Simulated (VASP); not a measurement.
# Be (Cmcm) in VASP: relaxation of cell and atoms with PBEsol

Aim: the relaxation of cell and atoms of Be with PBEsol.

All numbers are computed with VASP 6.6.1; they aren't measurements. Logs are shortened: lines on timing, memory, paths and dates and some standing lists are left out, and cuts for length are marked.

**1. The cell of the first run**

The structure is orthorhombic, space group Cmcm (No. 63). The conventional cell has a = 2.493 Å, b = 3.525 Å, c = 3.525 Å, α = 90.00°, β = 90.00°, γ = 90.00°. Be (site symmetry m2m) has 14 Be at 2.16 to 2.70 Å within 2.9 Å.

**2. Relaxation of cell and atoms, PBEsol**

The input, INCAR:

```
SYSTEM = Be
PREC = Accurate ; ENCUT = 600
EDIFF = 1E-6 ; ISMEAR = 1
SIGMA = 0.15 ; LREAL = .False.
LASPH = .True. ; NELM = 100
ALGO = Normal ; ISIF = 3
LWAVE = .False. ; LCHARG = .False.
GGA = PS ; IBRION = 2
NSW = 100 ; EDIFFG = -0.002
```

The input, KPOINTS:

```
Automatic mesh
0
Gamma
  18 18 12
  0 0 0
```

The input, POSCAR:

```
Be
1.0
   -1.2464343307      1.2464343307      1.2464343307
    1.2464343307     -1.2464343307      1.2464343307
    2.4928686614      2.4928686614      0.0000000000
Be
2
Direct
   -0.0397112575      0.0397112575      0.0000000000
    0.5397112575      0.4602887425      0.5000000000
```

Potentials or basis: VASP PAW PBE potentials, release 64 (Be).

Launch:

```bash
$ cat potpaw_PBE.64/Be/POTCAR > POTCAR
$ mpirun -np 1 vasp_std > vasp.out
```

OUTCAR:

```text
SYSTEM = Be
   PREC = Accurate
   ENCUT = 600
   EDIFF = 1E-6
   ISMEAR = 1
   LREAL = .False.
   LASPH = .True.
   NELM = 100
   ISIF = 3
   GGA = PS
   IBRION = 2
   NSW = 100
   EDIFFG = -0.002

 ion  position               nearest neighbor table
   1  0.960  0.040  0.000-   2 2.18   2 2.18   2 2.18   2 2.18   2 2.30   2 2.30
   2  0.540  0.460  0.500-   1 2.18   1 2.18   1 2.18   1 2.18   1 2.30   1 2.30

  LATTYP: Found a base centered orthorhombic cell.
 ALAT       =     2.4928686614
 B/A-ratio  =     1.4142135624
 C/A-ratio  =     1.4142135624

  Lattice vectors:

 A1 = (  -1.2464343307,   1.2464343307,   1.2464343307)
 A2 = (   1.2464343307,  -1.2464343307,   1.2464343307)
 A3 = (   2.4928686614,   2.4928686614,   0.0000000000)

Analysis of symmetry for initial positions (statically):
=====================================================================
 Subroutine PRICEL returns:
 Original cell was already a primitive cell.

 Routine SETGRP: Setting up the symmetry group for a
 base centered orthorhombic supercell.

 Subroutine GETGRP returns: Found  8 space group operations
 (whereof  4 operations were pure point group operations)
 out of a pool of  8 trial point group operations.

The static configuration has the point symmetry C_2v.
 The point group associated with its full space group is D_2h.

Analysis of symmetry for dynamics (positions and initial velocities):
=====================================================================
 Subroutine PRICEL returns:
 Original cell was already a primitive cell.

 Routine SETGRP: Setting up the symmetry group for a
 base centered orthorhombic supercell.

 Subroutine GETGRP returns: Found  8 space group operations
 (whereof  4 operations were pure point group operations)
 out of a pool of  8 trial point group operations.

The dynamic configuration has the point symmetry C_2v.
 The point group associated with its full space group is D_2h.

 Subroutine INISYM returns: Found  8 space group operations
 (whereof  4 operations are pure point group operations),
 and found     1 'primitive' translations

----------------------------------------------------------------------------------------

                                     Primitive cell

  volume of cell :      15.4917

  direct lattice vectors                    reciprocal lattice vectors
    -1.246434331  1.246434331  1.246434331    -0.200572139  0.200572139  0.401144278
     1.246434331 -1.246434331  1.246434331     0.200572139 -0.200572139  0.401144278
     2.492868661  2.492868661  0.000000000     0.200572139  0.200572139  0.000000000

  length of vectors
     2.158887589  2.158887589  3.525448670     0.491299397  0.491299397  0.283651839

  position of ions in fractional coordinates (direct lattice)
     0.960288742  0.039711258  0.000000000
     0.539711258  0.460288742  0.500000000

  ion indices of the primitive-cell ions
   primitive index   ion index
                 1           1
                 2           2

----------------------------------------------------------------------------------------

 KPOINTS: Automatic mesh

Automatic generation of k-mesh.
 Grid dimensions read from file:
 generate k-points for:   18   18   12

 Generating k-lattice:

  Cartesian coordinates                     Fractional coordinates (reciprocal lattice)
    -0.011142897  0.011142897  0.022285793     0.055555556  0.000000000  0.000000000
     0.011142897 -0.011142897  0.022285793     0.000000000  0.055555556  0.000000000
     0.016714345  0.016714345  0.000000000     0.000000000  0.000000000  0.083333333

  Length of vectors
     0.027294411  0.027294411  0.023637653

  Shift w.r.t. Gamma in fractional coordinates (k-lattice)
     0.000000000  0.000000000  0.000000000

 Subroutine IBZKPT returns following result:
 ===========================================

 Found    637 irreducible k-points:

 Following reciprocal coordinates:
            Coordinates               Weight
  0.000000  0.000000  0.000000      1.000000
  0.055556  0.000000  0.000000      4.000000
  0.111111  0.000000  0.000000      4.000000
  0.166667  0.000000  0.000000      4.000000
  0.222222  0.000000  0.000000      4.000000
  0.277778  0.000000  0.000000      4.000000
[... 16 lines left out ...]
 -0.277778  0.055556  0.000000      4.000000
 -0.222222  0.055556  0.000000      4.000000
 [... further k-points ...]
   k-points           NKPTS =    637   k-points in BZ     NKDIM =    637   number of bands    NBANDS=      6
   number of dos      NEDOS =    301   number of ions     NIONS =      2
   total plane-waves  NPLWV =   9072
   dimension x,y,z NGX =    18 NGY =   18 NGZ =   28
   dimension x,y,z NGXF=    36 NGYF=   36 NGZF=   56
   ions per type =               2
   NGX,Y,Z   is equivalent  to a cutoff of  13.86, 13.86, 13.20 a.u.
   NGXF,Y,Z  is equivalent  to a cutoff of  27.72, 27.72, 26.41 a.u.
 SYSTEM =  Be
   PREC   = accura    normal or accurate (medium, high low for compatibility)
   ISTART =      0    job   : 0-new  1-cont  2-samecut
   ICHARG =      2    charge: 1-file 2-atom 10-const
   ISPIN  =      1    spin polarized calculation?
   LNONCOLLINEAR =      F non collinear calculations
   LSORBIT =      F    spin-orbit coupling
   LASPH  =      T    aspherical Exc in radial PAW
   ENCUT  =  600.0 eV  44.10 Ry    6.64 a.u.   4.31  4.31  7.04*2*pi/ulx,y,z
   NELM   =    100;   NELMIN=  2; NELMDL= -5     # of ELM steps
   EDIFF  = 0.1E-05   stopping-criterion for ELM
   LREAL  =      F    real-space projection
   EDIFFG = -.2E-02   stopping-criterion for IOM
   NSW    =    100    number of steps for IOM
   IBRION =      2    ionic relax: 0-MD 1-quasi-New 2-CG
   NFREE  =      1    steps in history (QN), initial steepest desc. (CG)
   ISIF   =      3    stress and relaxation
   ISYM   =      2    0-nonsym 1-usesym 2-fastsym
   POTIM  = 0.5000    time-step for ionic-motion
   TEBEG  =    0.0;   TEEND  =   0.0 temperature during run
   PSTRESS=    0.0 pullay stress
   NELECT =       4.0000    total number of electrons
   NUPDOWN=      -1.0000    fix difference up-down
   EMIN   =  10.00;   EMAX   =-10.00  energy-range for DOS
   EFERMI =   0.00;   METHOD = LEGACY
   ISMEAR =     1;   SIGMA  =   0.15  broadening in eV -4-tet -1-fermi 0-gaus
   EFERMI_NEDOS =   21; number of points for ismear=-14 and -15
   IALGO  =     38    algorithm
   IMIX   =      4    mixing-type and parameters
     AMIX     =   0.40;   BMIX     =  1.00
     AMIX_MAG =   1.60;   BMIX_MAG =  1.00
  volume/ion in A,a.u.               =       7.75        52.27
  Fermi-wavevector in a.u.,A,eV,Ry     =   1.042466  1.969976 14.785946  1.086736
  Thomas-Fermi vector in A             =   2.177133
   LORBIT       =      0    0 simple, 1 ext, 2 COOP (PROOUT), +10 PAW based schemes
   GGA     = PS    functional components
   LHFCALC =     F    Hartree Fock is set to
   AEXX    =    0.0000 exact exchange contribution
   IVDW    =     0    specifies the selected vdW correction
   LEPSILON=     F    determine dielectric tensor
   LRPA    =     F    only Hartree local field effects (RPA)
 conjugate gradient relaxation of ions
 non-spin polarized calculation
 Methfessel and Paxton  Order N= 1 SIGMA  =   0.15
  energy-cutoff  :      600.00
  volume of cell :       15.49
 maximum number of plane-waves:       536
 NGX is ok and might be reduce to    18
   NGX =  9   NGY =  9   NGZ = 15

--------------------------------------- Ionic step        1  -------------------------------------------

 number of electron       4.0000000 magnetization

 Free energy of the ion-electron system (eV)
  ---------------------------------------------------
  ext. energy  EPLUGINS =         0.00000000
  ---------------------------------------------------
  free energy    TOTEN  =        -7.80648987 eV

  energy without entropy =       -7.80616383  energy(sigma->0) =       -7.80638119

------------------------ aborting loop because EDIFF is reached ----------------------------------------

  FORCE on cell =-STRESS in cart. coord.  units (eV):
  Direction    XX          YY          ZZ          XY          YZ          ZX
  --------------------------------------------------------------------------------------
  -------------------------------------------------------------------------------------
  Total        0.5241870      0.5241870     -0.5904684     -0.6459564      0.0000000     -0.0000000
  in kB       54.2124011     54.2124011    -61.0673483    -66.8060210      0.0000000     -0.0000000
  external PRESSURE =      15.7858180 kB  Pullay stress =       0.0000000 kB
[... 89 lines left out ...]
  FREE ENERGIE OF THE ION-ELECTRON SYSTEM (eV)
  ---------------------------------------------------
  free  energy   TOTEN  =        -7.8599202131 eV

  energy  without entropy=       -7.8599854421  energy(sigma->0) =       -7.85994196

[... ionic steps 4 to 16 ...]

--------------------------------------- Ionic step       17  -------------------------------------------

 number of electron       4.0000000 magnetization

------------------------ aborting loop because EDIFF is reached ----------------------------------------

  FORCE on cell =-STRESS in cart. coord.  units (eV):
  Direction    XX          YY          ZZ          XY          YZ          ZX
  --------------------------------------------------------------------------------------
  -------------------------------------------------------------------------------------
  Total       -0.0003632     -0.0003632      0.0025366      0.0027740      0.0000000     -0.0000000
  in kB       -0.0370399     -0.0370399      0.2587234      0.2829342      0.0000000     -0.0000000
  external PRESSURE =       0.0615479 kB  Pullay stress =       0.0000000 kB
[... 57 lines left out ...]
  energy  without entropy=       -7.9925518700  energy(sigma->0) =       -7.99273289

--------------------------------------- Ionic step       19  -------------------------------------------

 number of electron       4.0000000 magnetization

 Free energy of the ion-electron system (eV)
  ---------------------------------------------------
  ext. energy  EPLUGINS =         0.00000000
  ---------------------------------------------------
  free energy    TOTEN  =        -7.99282391 eV

  energy without entropy =       -7.99255444  energy(sigma->0) =       -7.99273409

 E-fermi :   7.2336     XC(G=0): -10.6300

 val. band max:        7.1757202099   @ k =   0.2778   0.2778   0.0833
 cond. band min:       7.2401284111   @ k =   0.3889   0.3333   0.2500
 fundamental gap:      0.0644082012
 Fermi energy:         7.2336259682

 k-point     1 :       0.0000    0.0000    0.0000
  band No.  band energies     occupation
      1      -4.3105      2.00000
      2       2.5338      2.00000
      3       8.1221     -0.00000
      4      23.2598      0.00000
      5      23.2642      0.00000
      6      26.0902      0.00000

 k-point     2 :       0.0556    0.0000    0.0000
  band No.  band energies     occupation
      1      -4.2215      2.00000
      2       2.6512      2.00000
      3       8.1482     -0.00000
      4      22.5117      0.00000
      5      22.6962      0.00000
      6      26.0954      0.00000
[... 190 lines left out ...]
 k-point    24 :      -0.2222    0.0556    0.0000
  band No.  band energies     occupation
      1      -3.1515      2.00000
      2       4.0554      2.00000
      3       8.3755     -0.00000
      4      17.2532      0.00000
      5      19.2677      0.00000
      6      25.2437      0.00000

 [... further k-points ...]

------------------------ aborting loop because EDIFF is reached ----------------------------------------

  FORCE on cell =-STRESS in cart. coord.  units (eV):
  Direction    XX          YY          ZZ          XY          YZ          ZX
  --------------------------------------------------------------------------------------
  -------------------------------------------------------------------------------------
  Total        0.0005500      0.0005500      0.0013326     -0.0030278      0.0000000      0.0000000
  in kB        0.0560952      0.0560952      0.1359187     -0.3088258      0.0000000      0.0000000
  external PRESSURE =       0.0827030 kB  Pullay stress =       0.0000000 kB
[... 17 lines left out ...]
  FREE ENERGIE OF THE ION-ELECTRON SYSTEM (eV)
  ---------------------------------------------------
  free  energy   TOTEN  =        -7.9928239129 eV

  energy  without entropy=       -7.9925544417  energy(sigma->0) =       -7.99273409

 reached required accuracy - stopping structural energy minimisation
```

It took 4.6 min on 1 thread of Intel Xeon Platinum 8259CL at 2.50GHz (Skylake/Cascade Lake), shared host; peak memory 0.18 GiB.

What came out:

```yaml
Free_energy: -7.9928 eV
Relaxed_volume: 7.85 Å³/atom
Relaxed_cell: a = 2.254 Å, b = 2.254 Å, c = 3.570 Å, α = 90.00°, β = 90.00°, γ = 119.99°
Space_group_after_relaxing_to_0.1_Å: P6_3/mmc (No. 194)
Energy_gained_by_relaxing: 93.2 meV/atom
Ionic_steps: 19
Pressure_after_relaxing: 0.0 GPa
Band_gap_on_the_k_mesh: zero (bands 2 and 3 overlap by 2.09 eV)
```

The path:
```tsv
step	energy change (eV)	largest force (eV/Å)	pressure (GPa)	volume (Å³)
1	0.0000	0.0293	1.58	15.49
2	-0.0341	0.2339	0.43	15.66
3	-0.0534	0.4320	-0.49	15.84
4	-0.0168	0.6699	-0.87	16.14
5	-0.0560	0.4826	-0.72	15.89
6	-0.0793	0.5350	-1.05	15.95
7	-0.0958	0.5840	-1.34	16.01
8	-0.0978	0.5942	-1.44	16.04
9	-0.1357	0.4838	-1.38	15.95
10	-0.1625	0.2140	-0.79	15.80
11	-0.1839	0.0153	0.36	15.65
12	-0.1849	0.0425	0.70	15.62
13	-0.1863	0.0017	0.03	15.70
14	-0.1863	0.0031	-0.05	15.72
15	-0.1863	0.0040	-0.06	15.72
16	-0.1863	0.0046	-0.02	15.71
17	-0.1863	0.0049	0.01	15.71
18	-0.1863	0.0024	0.01	15.71
19	-0.1863	0.0007	0.01	15.71
```

Final structure:
```xyz
2
Lattice="-1.3803 1.3803 1.1271 1.3803 -1.3803 1.1271 2.5241 2.5241 0.0000" Properties=species:S:1:pos:R:3 pbc="T T T"
Be   -1.1504    1.1504    1.1271
Be    1.0321    1.4920    1.1271
```

Caveat: the PAW data sets were made with another functional, which shifts forces and pressure a little.
